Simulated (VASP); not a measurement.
# AlInSb2 (C2) in VASP: a series of runs, part 2 of 3

VASP 6.6.1. The steps go on from the part before.

## 3. Single point, r2SCAN (atom 1 (Al) moved +0.067 Å along Cartesian [1 -1 0])

POSCAR reads:

```
AlInSb2
1.0
    4.4978524117      0.0000000000      0.0000000000
    0.0000000000      4.4978524117      0.0000000000
    0.0000000000      0.0000000000      6.3580304544
Al In Sb
1 1 2
Direct
    0.0104858982     -0.0104858982      0.0000000000
    0.5000000000      0.5000000000      0.5000000000
    0.0000000000      0.5000000000      0.2330317756
    0.5000000000      0.0000000000      0.7669682244
```

INCAR.step1 reads:

```
  PREC = Accurate
  ENCUT = 550
  ISMEAR = 0
  SIGMA = 0.05
  LREAL = False
  LASPH = True
  NELM = 120
  NBANDS = 21
  GGA = PE
  ALGO = Normal
  EDIFF = 1E-5
  LWAVE = True
  LCHARG = False
  GGA_COMPAT = False
```

INCAR.step2 reads:

```
  PREC = Accurate
  ENCUT = 550
  EDIFF = 1E-6
  ISMEAR = 0
  SIGMA = 0.05
  LREAL = False
  LASPH = True
  NELM = 120
  ALGO = Normal
  ISIF = 2
  LWAVE = False
  LCHARG = False
  METAGGA = R2SCAN
  LMIXTAU = True
  NBANDS = 21
  ISTART = 1
  GGA_COMPAT = False
```

KPOINTS reads:

```
Automatic mesh
0
Gamma
  6 6 4
```

Potentials or basis: VASP PAW PBE potentials, release 64 (Al, In_d, Sb).

Started as:

```console
$ cat potpaw_PBE.64/Al/POTCAR potpaw_PBE.64/In_d/POTCAR potpaw_PBE.64/Sb/POTCAR > POTCAR
$ cp INCAR.step1 INCAR
$ mpirun -np 1 vasp_std > vasp.out
$ cp INCAR.step2 INCAR
$ mpirun -np 1 vasp_std > vasp.out
```

OUTCAR:

```text
PREC = Accurate
   ENCUT = 550
   EDIFF = 1E-6
   ISMEAR = 0
   LREAL = False
   LASPH = True
   NELM = 120
   ISIF = 2
   METAGGA = R2SCAN
   ISTART = 1

 ion  position               nearest neighbor table
   1  0.010  0.990  0.000-   3 2.65   4 2.65   3 2.73   4 2.73
   2  0.500  0.500  0.500-   3 2.82   4 2.82   4 2.82   3 2.82
   3  0.000  0.500  0.233-   1 2.65   1 2.73   2 2.82   2 2.82
   4  0.500  0.000  0.767-   1 2.65   1 2.73   2 2.82   2 2.82

  LATTYP: Found a simple tetragonal cell.
 ALAT       =     4.4978524117
 C/A-ratio  =     1.4135702714

  Lattice vectors:

 A1 = (   4.4978524117,   0.0000000000,   0.0000000000)
 A2 = (   0.0000000000,   4.4978524117,   0.0000000000)
 A3 = (   0.0000000000,   0.0000000000,   6.3580304544)

Analysis of symmetry for initial positions (statically):
=====================================================================
 Subroutine PRICEL returns:
 Original cell was already a primitive cell.

 Routine SETGRP: Setting up the symmetry group for a
 simple tetragonal supercell.

 Subroutine GETGRP returns: Found  2 space group operations
 (whereof  2 operations were pure point group operations)
 out of a pool of 16 trial point group operations.

The static configuration has the point symmetry C_2 .

Analysis of symmetry for dynamics (positions and initial velocities):
=====================================================================
 Subroutine PRICEL returns:
 Original cell was already a primitive cell.

 Routine SETGRP: Setting up the symmetry group for a
 simple tetragonal supercell.

 Subroutine GETGRP returns: Found  2 space group operations
 (whereof  2 operations were pure point group operations)
 out of a pool of 16 trial point group operations.

The dynamic configuration has the point symmetry C_2 .

 Subroutine INISYM returns: Found  2 space group operations
[... 111 lines left out ...]
   PSTRESS=    0.0 pullay stress
   NELECT =      26.0000    total number of electrons
   NUPDOWN=      -1.0000    fix difference up-down
   EMIN   =  10.00;   EMAX   =-10.00  energy-range for DOS
   EFERMI =   0.00;   METHOD = LEGACY
   ISMEAR =     0;   SIGMA  =   0.05  broadening in eV -4-tet -1-fermi 0-gaus
   EFERMI_NEDOS =   21; number of points for ismear=-14 and -15
   IALGO  =     38    algorithm
   IMIX   =      4    mixing-type and parameters
     AMIX     =   0.40;   BMIX     =  1.00
     AMIX_MAG =   1.60;   BMIX_MAG =  1.00
  volume/ion in A,a.u.               =      32.16       217.00
  Fermi-wavevector in a.u.,A,eV,Ry     =   0.960775  1.815601 12.559378  0.923088
  Thomas-Fermi vector in A             =   2.090089
   LORBIT       =      0    0 simple, 1 ext, 2 COOP (PROOUT), +10 PAW based schemes
   METAGGA = R2SCAN    functional components
   LHFCALC =     F    Hartree Fock is set to
   AEXX    =    0.0000 exact exchange contribution
   IVDW    =     0    specifies the selected vdW correction
   LEPSILON=     F    determine dielectric tensor
   LRPA    =     F    only Hartree local field effects (RPA)
 non-spin polarized calculation
 Gauss-broadening in eV      SIGMA  =   0.05
  energy-cutoff  :      550.00
  volume of cell :      128.63
 maximum number of plane-waves:      3789
 NGX is ok and might be reduce to    36
   NGX = 17   NGY = 17   NGZ = 25

 number of electron      26.0000010 magnetization

 Free energy of the ion-electron system (eV)
  ---------------------------------------------------
  ext. energy  EPLUGINS =         0.00000000
  ---------------------------------------------------
  free energy    TOTEN  =       -81.65434827 eV

  energy without entropy =      -81.65434827  energy(sigma->0) =      -81.65434827

 E-fermi :   4.8887     XC(G=0):  -9.0794

 val. band max:        4.6286773747   @ k =   0.0000   0.0000   0.0000
 cond. band min:       5.5467201946   @ k =   0.0000   0.0000   0.0000
 fundamental gap:      0.9180428199
 Fermi energy:         4.8886832263

 k-point     1 :       0.0000    0.0000    0.0000
  band No.  band energies     occupation
      1     -10.3810      2.00000
      2     -10.3139      2.00000
      3     -10.3138      2.00000
      4     -10.2470      2.00000
      5     -10.2397      2.00000
      6      -6.4258      2.00000
[... 565 lines left out ...]
     20      10.2906      0.00000
     21      11.1957      0.00000

 [... further k-points ...]
[... 5 lines left out ...]
  --------------------------------------------------------------------------------------
  -------------------------------------------------------------------------------------
  Total        0.0981497      0.0981497      0.1057487      0.0231096     -0.3178976     -0.3178977
  in kB        1.2225501      1.2225501      1.3172029      0.2878531     -3.9597226     -3.9597243
  external PRESSURE =       1.2541010 kB  Pullay stress =       0.0000000 kB

 VOLUME and BASIS-vectors are now :
 -----------------------------------------------------------------------------
  energy-cutoff  :      550.00
  volume of cell :      128.63
      direct lattice vectors                 reciprocal lattice vectors
     4.497852412  0.000000000  0.000000000     0.222328327  0.000000000  0.000000000
     0.000000000  4.497852412  0.000000000     0.000000000  0.222328327  0.000000000
     0.000000000  0.000000000  6.358030454     0.000000000  0.000000000  0.157281411

 POSITION                                       TOTAL-FORCE (eV/Angst)
 -----------------------------------------------------------------------------------
      0.04716      4.45069      0.00000        -0.338916      0.338916      0.000000
      2.24893      2.24893      3.17902        -0.027030      0.027030      0.000000
      0.00000      2.24893      1.48162         0.037587     -0.328360      0.025079
      2.24893      0.00000      4.87641         0.328360     -0.037587     -0.025079
 -----------------------------------------------------------------------------------
    total drift:                                0.000115     -0.000115      0.000000

  FREE ENERGIE OF THE ION-ELECTRON SYSTEM (eV)
  ---------------------------------------------------
  free  energy   TOTEN  =       -81.6543482710 eV

  energy  without entropy=      -81.6543482710  energy(sigma->0) =      -81.65434827
```

OSZICAR.step1:

```text
N       E                     dE             d eps       ncg     rms          rms(c)
DAV:   1     0.169053304142E+03    0.16905E+03   -0.10502E+04  1974   0.114E+03
DAV:   2    -0.380425756670E+00   -0.16943E+03   -0.16310E+03  2114   0.275E+02
DAV:   3    -0.147814104512E+02   -0.14401E+02   -0.14201E+02  2438   0.856E+01
DAV:   4    -0.152570524724E+02   -0.47564E+00   -0.47509E+00  2359   0.173E+01
DAV:   5    -0.152811346194E+02   -0.24082E-01   -0.24081E-01  2930   0.378E+00    0.535E+00
DAV:   6    -0.151091008530E+02    0.17203E+00   -0.26641E-01  2949   0.600E+00    0.321E+00
DAV:   7    -0.150785431693E+02    0.30558E-01   -0.17771E-01  2576   0.289E+00    0.725E-01
DAV:   8    -0.150791027491E+02   -0.55958E-03   -0.17764E-02  2476   0.137E+00    0.494E-01
DAV:   9    -0.150801738584E+02   -0.10711E-02   -0.22048E-03  2258   0.297E-01    0.139E-01
DAV:  10    -0.150804797423E+02   -0.30588E-03   -0.26128E-04  2305   0.884E-02    0.541E-02
DAV:  11    -0.150805561650E+02   -0.76423E-04   -0.76549E-05  2267   0.652E-02    0.999E-03
DAV:  12    -0.150805709302E+02   -0.14765E-04   -0.16054E-05  1936   0.265E-02    0.821E-03
DAV:  13    -0.150805721140E+02   -0.11837E-05   -0.30634E-06  1468   0.113E-02
   1 F= -.15080572E+02 E0= -.15080572E+02  d E =-.229680E-11
```

Run time: 11 min. Hardware: 1 thread of Intel Xeon 8259CL, shared host; peak memory 0.36 GiB.

Results:

```
Free energy            : -81.6543 eV
Pressure               : 0.1 GPa
Largest force          : 0.479 eV/Å
Band gap on the k mesh : 0.92 eV
```

Forces on the atoms (eV/Å):
```
Al  -0.339  0.339  0.000
In  -0.027  0.027  0.000
Sb   0.038 -0.328  0.025
Sb   0.328 -0.038 -0.025
```

Caveat: the cell differs from its parent crystal (atom 1 (Al) moved +0.067 Å along Cartesian [1 -1 0]); the PAW data sets were made with another functional, which shifts forces and pressure a little; spin-orbit coupling is left out, which moves the levels of the heavy elements. A k mesh can miss the band edges.

(Part 2 of 3 ends here.)
